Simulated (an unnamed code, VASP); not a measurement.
# Ti32O65 (start site: O_i (6-fold void)): VASP beside the unnamed code, part 2 of 2

One calculation is typed for both programs; each brings its own data sets. How far apart do they land? The cell is taken from a series of runs on this material, whose earlier steps may have relaxed, scaled, displaced or heated it; both programs get it as it stands.

VASP 6.6.1 and the unnamed code.

So far. Step 4 (Differences): The forces differ by 17 meV/Å r.m.s., which is 59.2 % of the r.m.s. force of 0.029 eV/Å (both taken over all components).

## 6. VASP: single point, PBEsol, pair 2

Level of this step: PBEsol, spin-polarised from a ferromagnetic start; plane waves and PAW (Ti_sv, O) (VASP).

The same cell, functional, mesh and smearing now go to VASP, with its own data sets.

INCAR

```
SYSTEM = Ti32O65
PREC = Accurate
ENCUT = 520
EDIFF = 1E-06
NELM = 200
ISMEAR = -1
SIGMA = 0.01
LREAL = Auto
ALGO = Normal
GGA = PS
NELECT = 775
NBANDS = 456
ISPIN = 2
MAGMOM = -0 -0 0 -0 0 0 -0 0 0 0 -0 0 0 -0 -0 -0 0.01 0 -0 -0 0 -0 0 -0 0 0 0 0 0 0 0 0 0.01 0 0 0.06 0 0 0 0 0 0 -0 -0 0 0 -0 -0 0 -0 0 0 0 -0 0 0 -0 0 -0 0 0 0 0 -0 -0 0 0.02 -0 0.32 0.03 0 0.01 -0 0 0 0 0 0 0 -0 0 0 0 0 0 0 0 0 0 -0 0 0 -0 0 0 0 0.42
LASPH = .TRUE.
LMAXMIX = 4
LORBIT = 11
LWAVE = .FALSE.
LCHARG = .FALSE.
ISIF = 2
ISYM = 0
NUPDOWN = 1
GGA_COMPAT = .FALSE.
NCORE = 2
```

POSCAR

```
Ti32O65
1.0
    9.0921830200      0.0000000000      0.0000000000
    0.0000000000     11.0276845349      0.0000000000
    0.0000000000      0.0000000000      9.7892710761
Ti O
32 65
Direct
    0.2563057888      0.3393828055      0.3771247973
    0.9955501526      0.4038279510      0.1403913110
    0.2534056368      0.1653570894      0.1251790478
    0.9963712939      0.0981604148      0.3719049285
[... 1 atom line left out ...]
    0.0032508549      0.4137877657      0.6237483350
    0.2501964443      0.1638727253      0.6247948719
[... 4 atom lines left out ...]
    0.9960657898      0.5909938492      0.3726528492
[... 4 atom lines left out ...]
    0.7657338150      0.3249268574      0.3695783533
[... 1 atom line left out ...]
    0.7369852701      0.1579920053      0.1131046213
[... 3 atom lines left out ...]
    0.7479163732      0.1624580868      0.6292781777
[... 9 atom lines left out ...]
    0.3740893478      0.3084188707      0.0349068512
    0.1137461760      0.4404257833      0.4569919687
    0.3937227091      0.4419891769      0.2930030847
    0.1685117221      0.3219906164      0.1977069478
    0.3672070756      0.1909081550      0.2918390028
    0.1115927126      0.0657812202      0.2098503108
[... 1 atom line left out ...]
    0.1437853123      0.1915039517      0.4619455096
    0.3666944290      0.3109803850      0.5423921783
    0.1117909018      0.4389609008      0.9624233552
[... 1 atom line left out ...]
    0.1365395606      0.3107938176      0.7099501765
[... 1 atom line left out ...]
    0.1154632438      0.0608190090      0.7118055484
    0.3860038531      0.0580337503      0.5416289735
    0.1355210974      0.1922592635      0.9611301851
[... 1 atom line left out ...]
    0.1144494073      0.9452156612      0.4590246489
[... 3 atom lines left out ...]
    0.1132831050      0.5593224263      0.2112997422
[... 1 atom line left out ...]
    0.1363768393      0.6927229451      0.4611099072
[... 5 atom lines left out ...]
    0.1167796286      0.5587512296      0.7108495644
    0.3876912882      0.5600329272      0.5408739280
[... 1 atom line left out ...]
    0.8623596229      0.3060865190      0.0413828053
    0.6193454729      0.4418258306      0.4599234974
    0.8709635752      0.4631023518      0.2890328772
    0.6388073490      0.3092583611      0.2076104864
    0.8073342410      0.1514393578      0.3037105863
[... 1 atom line left out ...]
    0.8834305264      0.0587237713      0.0413115676
    0.6251910150      0.1951322337      0.4705768577
    0.8644568586      0.3090346636      0.5437184000
[... 1 atom line left out ...]
    0.8866742609      0.4415151574      0.7897610533
    0.6378707322      0.3102275465      0.7124237719
    0.8644430058      0.1913868579      0.7935691941
[... 1 atom line left out ...]
    0.8882334309      0.0632559534      0.5431724492
[... 3 atom lines left out ...]
    0.8895847312      0.9396046277      0.2922222737
[... 1 atom line left out ...]
    0.8664944100      0.6985865842      0.2897258695
[... 1 atom line left out ...]
    0.8857949065      0.5570319346      0.0414629284
[... 7 atom lines left out ...]
    0.8891229308      0.5615735163      0.5426925712
[... 1 atom line left out ...]
    0.9584144860      0.2694502694      0.2934195754
```

KPOINTS

```
Points of the shifted mesh
1
Reciprocal
 0.2500000000  0.2500000000  0.2500000000 1
```

Potentials, in the order of the species: Ti_sv and O (PBE family, release 64).

Command:

```sh
> mpirun -np 8 vasp_std
```

Numbers of over 12 decimals in the logs are rounded to 6 here.

The program printed:

```text
[banner, memory and clock lines left out]
running    8 mpi-ranks, on    1 nodes
[...]
[... a notice as in an earlier step ...]

 LDA part: xc-table for (Slater+PW92), standard interpolation
 POSCAR, INCAR and KPOINTS ok, starting setup
[...]
entering main loop
       N       E                     dE             d eps       ncg     rms          rms(c)
DAV:   1     0.135977093087E+05    0.13598E+05   -0.36953E+05  1824   0.205E+03
DAV:   2     0.218638419224E+04   -0.11411E+05   -0.10952E+05  1824   0.661E+02
DAV:   3    -0.807462810980E+03   -0.29938E+04   -0.28818E+04  2184   0.286E+02
DAV:   4    -0.113073333389E+04   -0.32327E+03   -0.32170E+03  2448   0.100E+02
DAV:   5    -0.115717103778E+04   -0.26438E+02   -0.26426E+02  2888   0.242E+01BRMIX: very serious problems
 the old and the new charge density differ
 old charge density:   774.00000 new  775.00001
    0.130E+02
DAV:   6    -0.901521617710E+03    0.25565E+03   -0.17707E+03  2512   0.104E+02    0.522E+01
DAV:   7    -0.897564834565E+03    0.39568E+01   -0.30380E+02  2576   0.339E+01    0.312E+01
DAV:   8    -0.897467708892E+03    0.97126E-01   -0.73292E+01  2576   0.202E+01    0.169E+01
DAV:   9    -0.894665796968E+03    0.28019E+01   -0.38810E+01  2584   0.142E+01    0.588E+00
[...]
DAV:  17    -0.894512652478E+03   -0.38548E-06   -0.31589E-05  2752   0.156E-02    0.928E-03
DAV:  18    -0.894512654879E+03   -0.24016E-05   -0.62802E-06  1864   0.746E-03    0.511E-03
DAV:  19    -0.894512655810E+03   -0.93112E-06   -0.31352E-06  1560   0.464E-03
   1 F= -.89451266E+03 E0= -.89451266E+03  d E =-.769091E-14  mag=     1.0000
```

From OUTCAR (step 6):

```text
  FREE ENERGIE OF THE ION-ELECTRON SYSTEM (eV)
  ---------------------------------------------------
  free  energy   TOTEN  =      -894.5126558103 eV

  energy  without entropy=     -894.5126558103  energy(sigma->0) =     -894.51265581

 magnetization (x)
# of ion       s       p       d       tot
------------------------------------------
    1       -0.000  -0.000  -0.002  -0.003
    2       -0.000  -0.000  -0.002  -0.003
    3        0.000  -0.000   0.003   0.003
    4       -0.001  -0.001  -0.003  -0.005
    5        0.000   0.000   0.001   0.001
    6       -0.000  -0.000   0.000   0.000
    7       -0.000  -0.000  -0.000  -0.000
    8       -0.000   0.000   0.000   0.000
    9        0.000  -0.000   0.000   0.000
   10        0.000   0.000   0.000   0.000
   11        0.000  -0.000  -0.000  -0.000
   12       -0.000  -0.000   0.002   0.002
   13        0.000   0.000   0.000   0.000
[...]
--------------------------------------------------
tot          0.013   0.844   0.015   0.873
```

The cell is charged against a uniform background.

The run ends at a pressure of 1.33 GPa, with forces up to 0.19 eV/Å.

## 7. Comparison

The two programs side by side:

| quantity | unnamed code | VASP | difference |
| --- | --- | --- | --- |
| total moment, fixed by the input (μB) | 1.00 | 1.00 | 0.00 |
| moment on O97 (μB) | 0.42 | 0.41 | +0.01 |
| moment on O69 (μB) | 0.32 | 0.31 | +0.01 |
| moment on O36 (μB) | 0.07 | 0.06 | 0.00 |

Forces on 7 of the 97 atoms, those with the largest forces and the largest differences (eV/Å; atoms numbered as in POSCAR):

| atom | unnamed code x, y, z | VASP x, y, z |
| --- | --- | --- |
| Ti1 | -0.046, -0.014, 0.058 | -0.046, -0.042, 0.051 |
| Ti2 | -0.077, -0.031, 0.079 | -0.067, -0.004, 0.045 |
| Ti17 | 0.077, -0.073, -0.055 | 0.029, -0.051, -0.032 |
| Ti19 | 0.027, 0.042, -0.025 | 0.029, 0.077, -0.001 |
| Ti20 | -0.004, -0.036, 0.029 | 0.003, -0.075, 0.028 |
| O69 | -0.044, -0.008, 0.009 | -0.084, -0.032, 0.012 |
| O97 | 0.069, 0.122, -0.051 | 0.115, 0.136, -0.068 |

The forces differ by 18 meV/Å r.m.s., which is 63.4 % of the r.m.s. force of 0.028 eV/Å (both taken over all components). The cell carries a charge of -1 e against a uniform background, so its pressure also hangs on how the neutralising background is counted, and in a defect's cell a gap may be the spacing between its levels.

## 8. Summary of results

- r.m.s. force difference (single point, PBEsol, pair 1): 17 meV/Å
- r.m.s. force difference (single point, PBEsol, pair 2): 18 meV/Å

**Reading.** The r.m.s. force difference is 18 meV/Å (single point, PBEsol, pair 2), beyond the 12 meV/Å picked in this series as the mark of a large difference. What causes the difference of the single point, PBEsol, pair 1 pair stays open here. What causes the difference of the single point, PBEsol, pair 2 pair stays open here. Such differences can come from data sets, numerical settings and the points named under the comparisons, not from the functional's error against experiment.

[Lines on the potential files, build, host, timing and source positions are cut from VASP's logs without a mark.]

[Logs are printed without paths, hosts, clocks, repeated set-up lines and the standing remarks that a program may print on its own settings, such as how far it seeks lower states.]

[Hosts, paths, dates, database ids (printed as entryN), source tags and the programs' standing remarks are cut or masked in the printed files.]

[VASP runs that did not converge can be left out without a line of their own.]
